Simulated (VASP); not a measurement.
# Si (P6_3/mmc) in VASP: further runs

The runs below take Si through relaxation of cell and atoms, single point, with PBE.

All numbers are computed with VASP 6.6.1; they aren't measurements. Logs are shortened: lines on timing, memory, paths and dates and some standing lists are left out, and cuts for length are marked.

**1. The cell of the first run**

The structure is hexagonal, space group P6_3/mmc (No. 194). The conventional cell has a = 3.615 Å, b = 3.615 Å, c = 5.990 Å, α = 90.00°, β = 90.00°, γ = 120.00°. Si (site symmetry 3m) has 4 Si at 2.22 to 2.24 Å within 2.9 Å.

**2. Relaxation of cell and atoms, PBE, target pressure 25 GPa, at which the enthalpy is minimised**

Contents of INCAR:

```
SYSTEM = Si
  PREC = Accurate
  ENCUT = 600
  EDIFF = 1E-7
  ISMEAR = 0
  SIGMA = 0.01
  LREAL = .FALSE.
  LASPH = .TRUE.
  NELM = 60
  ALGO = Normal
  ISIF = 3
  LWAVE = .FALSE.
  LCHARG = .FALSE.
  GGA = PE
  IBRION = 2
  NSW = 70
  EDIFFG = -0.008
  PSTRESS = 250.0
```

Contents of KPOINTS:

```
Automatic mesh
0
G
  12 12 6
  0 0 0
```

Contents of POSCAR:

```
Si
1.0
    3.6146165707      0.0000000000      0.0000000000
   -1.8073082854      3.1303497752      0.0000000000
    0.0000000000      0.0000000000      5.9900205344
Si
4
Direct
    0.3333333333      0.6666666667      0.0634057939
    0.6666666667      0.3333333333      0.5634057939
    0.3333333333      0.6666666667      0.4365942061
    0.6666666667      0.3333333333      0.9365942061
```

Potentials or basis: VASP PAW PBE potentials, release 64 (Si).

Started as:

```
> cat potpaw_PBE.64/Si/POTCAR > POTCAR
> mpirun -np 1 vasp_std > vasp.out
```

OUTCAR:

```text
SYSTEM = Si
   PREC = Accurate
   ENCUT = 600
   EDIFF = 1E-7
   ISMEAR = 0
   LREAL = .FALSE.
   LASPH = .TRUE.
   NELM = 60
   ISIF = 3
   GGA = PE
   IBRION = 2
   NSW = 70
   EDIFFG = -0.008
   PSTRESS = 250.0

 ion  position               nearest neighbor table
   1  0.333  0.667  0.063-   4 2.22   4 2.22   4 2.22   3 2.24
   2  0.667  0.333  0.563-   3 2.22   3 2.22   3 2.22   4 2.24
   3  0.333  0.667  0.437-   2 2.22   2 2.22   2 2.22   1 2.24
   4  0.667  0.333  0.937-   1 2.22   1 2.22   1 2.22   2 2.24

  LATTYP: Found a hexagonal cell.
 ALAT       =     3.6146165707
 C/A-ratio  =     1.6571662353

  Lattice vectors:

 A1 = (   3.6146165707,   0.0000000000,   0.0000000000)
 A2 = (  -1.8073082854,   3.1303497752,   0.0000000000)
 A3 = (   0.0000000000,   0.0000000000,   5.9900205344)

Analysis of symmetry for initial positions (statically):
=====================================================================
 Subroutine PRICEL returns:
 Original cell was already a primitive cell.

 Routine SETGRP: Setting up the symmetry group for a
 hexagonal supercell.

 Subroutine GETGRP returns: Found 24 space group operations
 (whereof 12 operations were pure point group operations)
 out of a pool of 24 trial point group operations.

The static configuration has the point symmetry D_3d.
 The point group associated with its full space group is D_6h.

Analysis of symmetry for dynamics (positions and initial velocities):
=====================================================================
 Subroutine PRICEL returns:
 Original cell was already a primitive cell.

 Routine SETGRP: Setting up the symmetry group for a
 hexagonal supercell.

 Subroutine GETGRP returns: Found 24 space group operations
 (whereof 12 operations were pure point group operations)
 out of a pool of 24 trial point group operations.

The dynamic configuration has the point symmetry D_3d.
 The point group associated with its full space group is D_6h.

 Subroutine INISYM returns: Found 24 space group operations
 (whereof 12 operations are pure point group operations),
 and found     1 'primitive' translations

----------------------------------------------------------------------------------------

                                     Primitive cell

  volume of cell :      67.7772

  direct lattice vectors                    reciprocal lattice vectors
     3.614616571  0.000000000  0.000000000     0.276654517  0.159726560  0.000000000
    -1.807308285  3.130349775  0.000000000     0.000000000  0.319453119  0.000000000
     0.000000000  0.000000000  5.990020534     0.000000000  0.000000000  0.166944336

  length of vectors
     3.614616571  3.614616571  5.990020534     0.319453119  0.319453119  0.166944336

  position of ions in fractional coordinates (direct lattice)
     0.333333333  0.666666667  0.063405794
     0.666666667  0.333333333  0.563405794
     0.333333333  0.666666667  0.436594206
     0.666666667  0.333333333  0.936594206

  ion indices of the primitive-cell ions
   primitive index   ion index
                 1           1
                 2           2
                 3           3
                 4           4

----------------------------------------------------------------------------------------

 KPOINTS: Automatic mesh

Automatic generation of k-mesh.
 Grid dimensions read from file:
 generate k-points for:   12   12    6

 Generating k-lattice:

  Cartesian coordinates                     Fractional coordinates (reciprocal lattice)
     0.023054543  0.013310547  0.000000000     0.083333333  0.000000000  0.000000000
     0.000000000  0.026621093  0.000000000     0.000000000  0.083333333  0.000000000
     0.000000000  0.000000000  0.027824056     0.000000000  0.000000000  0.166666667

  Length of vectors
     0.026621093  0.026621093  0.027824056

  Shift w.r.t. Gamma in fractional coordinates (k-lattice)
     0.000000000  0.000000000  0.000000000

 Subroutine IBZKPT returns following result:
 ===========================================

 Found     76 irreducible k-points:

 Following reciprocal coordinates:
            Coordinates               Weight
  0.000000  0.000000  0.000000      1.000000
  0.083333  0.000000  0.000000      6.000000
  0.166667  0.000000  0.000000      6.000000
  0.250000  0.000000  0.000000      6.000000
  0.333333  0.000000  0.000000      6.000000
  0.416667 -0.000000  0.000000      6.000000
[... 16 lines left out ...]
  0.250000  0.000000  0.166667     12.000000
  0.333333  0.000000  0.166667     12.000000
 [... further k-points ...]
   k-points           NKPTS =     76   k-points in BZ     NKDIM =     76   number of bands    NBANDS=     12
   number of dos      NEDOS =    301   number of ions     NIONS =      4
   total plane-waves  NPLWV =  43200
   dimension x,y,z NGX =    30 NGY =   30 NGZ =   48
   dimension x,y,z NGXF=    60 NGYF=   60 NGZF=   96
   ions per type =               4
   NGX,Y,Z   is equivalent  to a cutoff of  13.80, 13.80, 13.32 a.u.
   NGXF,Y,Z  is equivalent  to a cutoff of  27.60, 27.60, 26.64 a.u.
 SYSTEM =  Si
   PREC   = accura    normal or accurate (medium, high low for compatibility)
   ISTART =      0    job   : 0-new  1-cont  2-samecut
   ICHARG =      2    charge: 1-file 2-atom 10-const
   ISPIN  =      1    spin polarized calculation?
   LNONCOLLINEAR =      F non collinear calculations
   LSORBIT =      F    spin-orbit coupling
   LASPH  =      T    aspherical Exc in radial PAW
   ENCUT  =  600.0 eV  44.10 Ry    6.64 a.u.   7.22  7.22 11.96*2*pi/ulx,y,z
   NELM   =     60;   NELMIN=  2; NELMDL= -5     # of ELM steps
   EDIFF  = 0.1E-06   stopping-criterion for ELM
   LREAL  =      F    real-space projection
   EDIFFG = -.8E-02   stopping-criterion for IOM
   NSW    =     70    number of steps for IOM
   IBRION =      2    ionic relax: 0-MD 1-quasi-New 2-CG
   NFREE  =      1    steps in history (QN), initial steepest desc. (CG)
   ISIF   =      3    stress and relaxation
   ISYM   =      2    0-nonsym 1-usesym 2-fastsym
   POTIM  = 0.5000    time-step for ionic-motion
   TEBEG  =    0.0;   TEEND  =   0.0 temperature during run
   PSTRESS=  250.0 pullay stress
   NELECT =      16.0000    total number of electrons
   NUPDOWN=      -1.0000    fix difference up-down
   EMIN   =  10.00;   EMAX   =-10.00  energy-range for DOS
   EFERMI =   0.00;   METHOD = LEGACY
   ISMEAR =     0;   SIGMA  =   0.01  broadening in eV -4-tet -1-fermi 0-gaus
   EFERMI_NEDOS =   21; number of points for ismear=-14 and -15
   IALGO  =     38    algorithm
   IMIX   =      4    mixing-type and parameters
     AMIX     =   0.40;   BMIX     =  1.00
     AMIX_MAG =   1.60;   BMIX_MAG =  1.00
  volume/ion in A,a.u.               =      16.94       114.35
  Fermi-wavevector in a.u.,A,eV,Ry     =   1.011782  1.911991 13.928327  1.023703
  Thomas-Fermi vector in A             =   2.144852
   LORBIT       =      0    0 simple, 1 ext, 2 COOP (PROOUT), +10 PAW based schemes
   GGA     = PE    functional components
   LHFCALC =     F    Hartree Fock is set to
   AEXX    =    0.0000 exact exchange contribution
   IVDW    =     0    specifies the selected vdW correction
   LEPSILON=     F    determine dielectric tensor
   LRPA    =     F    only Hartree local field effects (RPA)
 conjugate gradient relaxation of ions
 non-spin polarized calculation
 Gauss-broadening in eV      SIGMA  =   0.01
  energy-cutoff  :      600.00
  volume of cell :       67.78
 maximum number of plane-waves:      2280
 NGX is ok and might be reduce to    30
   NGX = 15   NGY = 15   NGZ = 23

--------------------------------------- Ionic step        1  -------------------------------------------

 number of electron      16.0000001 magnetization

 Free energy of the ion-electron system (eV)
  ---------------------------------------------------
  ext. energy  EPLUGINS =         0.00000000
  ---------------------------------------------------
  free energy    TOTEN  =       -20.74599502 eV

  energy without entropy =      -20.74597716  energy(sigma->0) =      -20.74598609

------------------------ aborting loop because EDIFF is reached ----------------------------------------

  FORCE on cell =-STRESS in cart. coord.  units (eV):
  Direction    XX          YY          ZZ          XY          YZ          ZX
  --------------------------------------------------------------------------------------
  -------------------------------------------------------------------------------------
  Total       10.3505853     10.3505853     10.4281293     -0.0000000      0.0000000      0.0000000
  in kB      244.6763978    244.6763978    246.5094529     -0.0000000      0.0000000      0.0000000
  external PRESSURE =      -4.7125838 kB  Pullay stress =     250.0000000 kB
[... 145 lines left out ...]
  enthalpy is  TOTEN    =       -10.1708852438 eV   P V=       10.5439482514

--------------------------------------- Ionic step        5  -------------------------------------------

 number of electron      16.0000001 magnetization

 Free energy of the ion-electron system (eV)
  ---------------------------------------------------
  ext. energy  EPLUGINS =         0.00000000
  ---------------------------------------------------
  free energy    TOTEN  =       -20.71561835 eV

  energy without entropy =      -20.71560049  energy(sigma->0) =      -20.71560942

 E-fermi :   8.0374     XC(G=0): -10.0862

 val. band max:        8.0343930947   @ k =   0.5000   0.0000   0.0000
 cond. band min:       8.0723948739   @ k =   0.0000   0.0000   0.0000
 fundamental gap:      0.0380017792
 Fermi energy:         8.0374387919

 k-point     1 :       0.0000    0.0000    0.0000
  band No.  band energies     occupation
      1      -5.5508      2.00000
      2      -2.8154      2.00000
      3      -0.2449      2.00000
      4       6.2784      2.00000
      5       6.2784      2.00000
      6       7.4877      2.00000
      7       8.0724      0.00000
      8       8.0724      0.00000
      9       9.5810      0.00000
     10       9.9053      0.00000
     11       9.9053      0.00000
     12      10.4027      0.00000
[... 331 lines left out ...]
 k-point    24 :       0.3333    0.0000    0.1667
  band No.  band energies     occupation
      1      -3.9982      2.00000
      2      -1.8095      2.00000
      3       0.4105      2.00000
      4       2.4409      2.00000
      5       2.9765      2.00000
      6       4.8442      2.00000
      7       5.7663      2.00000
      8       6.4558      2.00000
      9       8.4887      0.00000
     10       9.9564      0.00000
     11      10.4834      0.00000
     12      11.5082      0.00000

 [... further k-points ...]
[... 5 lines left out ...]
  --------------------------------------------------------------------------------------
  -------------------------------------------------------------------------------------
  Total       10.5589610     10.5589610     10.5670575     -0.0000000      0.0000000      0.0000000
  in kB      250.3380119    250.3380119    250.5299692     -0.0000000      0.0000000      0.0000000
  external PRESSURE =       0.4019976 kB  Pullay stress =     250.0000000 kB
[... 19 lines left out ...]
  FREE ENERGIE OF THE ION-ELECTRON SYSTEM (eV)
  ---------------------------------------------------
  free  energy   TOTEN  =       -20.7156183490 eV

  energy  without entropy=      -20.7156004945  energy(sigma->0) =      -20.71560942

  enthalpy is  TOTEN    =       -10.1709143082 eV   P V=       10.5447040408

 reached required accuracy - stopping structural energy minimisation
```

Run time: 3.7 min. Hardware: 1 thread of AMD EPYC 7R13, shared host; peak memory 0.2 GiB.

Results:

| Property | Result |
| --- | --- |
| Free energy | -20.7156 eV |
| Relaxed volume | 16.89 Å³/atom |
| Relaxed cell | a = 3.608 Å, b = 3.608 Å, c = 5.996 Å, α = 90.00°, β = 90.00°, γ = 120.00° |
| Space group after relaxing (to 0.05 Å) | P6_3/mmc (No. 194) |
| Energy change on relaxing (the enthalpy is what falls) | +7.6 meV/atom |
| Ionic steps | 5 |
| Pressure after relaxing | 25.0 GPa |
| Largest force after relaxing | 0.007 eV/Å |
| Band gap on the k mesh | zero (band 8 reaches 8.07 eV, above the bottom of band 9 at 8.03 eV) |

Forces on the atoms (eV/Å):
```
Si   0.000  0.000  0.007
Si   0.000  0.000  0.007
Si   0.000  0.000 -0.007
Si   0.000  0.000 -0.007
```

Step by step:
| step | energy change (eV) | largest force (eV/Å) | pressure (GPa) | volume (Å³) |
| --- | --- | --- | --- | --- |
| 1 | 0.0000 | 0.0504 | 24.53 | 67.78 |
| 2 | 0.0764 | 0.0166 | 25.84 | 67.29 |
| 3 | 0.0336 | 0.0209 | 25.11 | 67.56 |
| 4 | 0.0312 | 0.0106 | 25.06 | 67.57 |
| 5 | 0.0304 | 0.0070 | 25.04 | 67.58 |

Final structure:
```cif
data_structure
_symmetry_space_group_name_H-M 'P 1'
_symmetry_Int_Tables_number 1
_cell_length_a 3.6076
_cell_length_b 3.6076
_cell_length_c 5.9958
_cell_angle_alpha 90.000
_cell_angle_beta 90.000
_cell_angle_gamma 120.000
_cell_volume 67.58
loop_
_atom_site_label
_atom_site_type_symbol
_atom_site_fract_x
_atom_site_fract_y
_atom_site_fract_z
_atom_site_occupancy
Si1 Si 0.33333 0.66667 0.06388 1
Si2 Si 0.66667 0.33333 0.56388 1
Si3 Si 0.33333 0.66667 0.43612 1
Si4 Si 0.66667 0.33333 0.93612 1
```

Caveat: the cell is relaxed towards a set pressure, so the enthalpy falls and the energy may rise.

**3. Single point, PBE**

Contents of INCAR:

```
PREC = Accurate
ENCUT = 520
EDIFF = 1E-7
ISMEAR = 0
SIGMA = 0.02
LREAL = Auto
LASPH = True
NELM = 60
ALGO = Normal
ISIF = 2
LWAVE = False
LCHARG = True
GGA = PE
LELF = True
LVHAR = True
NBANDS = 126
LUSENCCL = False
```

Contents of KPOINTS:

```
regular mesh
0
Gamma
  2 2 2
```

Contents of POSCAR:

```
Si
1.0
   -3.8512806405     -6.6706137437      6.3650226989
    7.7025612811      0.0000000001      6.3650226989
   -3.8512806406      6.6706137436      6.3650226989
Si
48
Direct
    0.5209769799      0.1876436466      0.3543103133
    0.3543103133      0.0209769799      0.6876436466
    0.6876436466      0.3543103133      0.0209769799
    0.3543103133      0.5209769799      0.1876436466
    0.6876436466      0.8543103133      0.5209769799
    0.8543103133      0.0209769799      0.1876436466
    0.1876436466      0.3543103133      0.5209769799
    0.5209769799      0.6876436466      0.8543103133
    0.0209769799      0.1876436466      0.8543103133
    0.0209769799      0.6876436466      0.3543103133
    0.8543103133      0.5209769799      0.6876436466
    0.1876436466      0.8543103133      0.0209769799
    0.6876436466      0.5209769799      0.3543103133
    0.5209769799      0.3543103133      0.6876436466
    0.8543103133      0.6876436466      0.0209769799
    0.5209769799      0.8543103133      0.1876436466
    0.8543103133      0.1876436466      0.5209769799
    0.0209769799      0.3543103133      0.1876436466
    0.3543103133      0.6876436466      0.5209769799
    0.6876436466      0.0209769799      0.8543103133
    0.1876436466      0.5209769799      0.8543103133
    0.1876436466      0.0209769799      0.3543103133
    0.0209769799      0.8543103133      0.6876436466
    0.3543103133      0.1876436466      0.0209769799
    0.6456896867      0.3123563534      0.4790230201
    0.4790230201      0.1456896867      0.8123563534
    0.8123563534      0.4790230201      0.1456896867
    0.4790230201      0.6456896867      0.3123563534
    0.8123563534      0.9790230201      0.6456896867
    0.9790230201      0.1456896867      0.3123563534
    0.3123563534      0.4790230201      0.6456896867
    0.6456896867      0.8123563534      0.9790230201
    0.1456896867      0.3123563534      0.9790230201
    0.1456896867      0.8123563534      0.4790230201
    0.9790230201      0.6456896867      0.8123563534
    0.3123563534      0.9790230201      0.1456896867
    0.8123563534      0.6456896867      0.4790230201
    0.6456896867      0.4790230201      0.8123563534
    0.9790230201      0.8123563534      0.1456896867
    0.6456896867      0.9790230201      0.3123563534
    0.9790230201      0.3123563534      0.6456896867
    0.1456896867      0.4790230201      0.3123563534
    0.4790230201      0.8123563534      0.6456896867
    0.8123563534      0.1456896867      0.9790230201
    0.3123563534      0.6456896867      0.9790230201
    0.3123563534      0.1456896867      0.4790230201
    0.1456896867      0.9790230201      0.8123563534
    0.4790230201      0.3123563534      0.1456896867
```

Potentials or basis: VASP PAW PBE potentials, release 64 (Si).

Started as:

```
> cat potpaw_PBE.64/Si/POTCAR > POTCAR
> mpirun -np 1 vasp_std > vasp.out
```

Run time: 2 min. Hardware: 1 × NVIDIA H100 80GB with 1 thread of AMD EPYC 7R13 (Zen 3), shared host; peak memory 1.8 GiB.

It converged, with:

| Property | Result |
| --- | --- |
| Free energy | -259.8981 eV |
| Pressure | -0.1 GPa |
| Band gap on the k mesh | 0.45 eV |

Levels at points of the mesh, in eV from the valence-band top:
| k point | band 94 | band 95 | band 96 | band 97 | band 98 | band 99 |
| --- | --- | --- | --- | --- | --- | --- |
| (0.00, 0.00, 0.00) | -0.34 | 0.00 | 0.00 | 0.45 | 0.45 | 0.45 |
| (0.50, 0.00, 0.00) | -0.88 | -0.63 | -0.63 | 1.19 | 1.19 | 1.19 |
| (0.50, 0.50, 0.00) | -1.01 | -0.86 | -0.86 | 1.03 | 1.03 | 1.03 |
| (0.50, 0.50, 0.50) | -0.91 | -0.91 | -0.91 | 0.92 | 0.92 | 0.92 |

A k mesh can miss the band edges. Expect the measured gap to be larger: semilocal functionals such as PBE lack the derivative discontinuity.
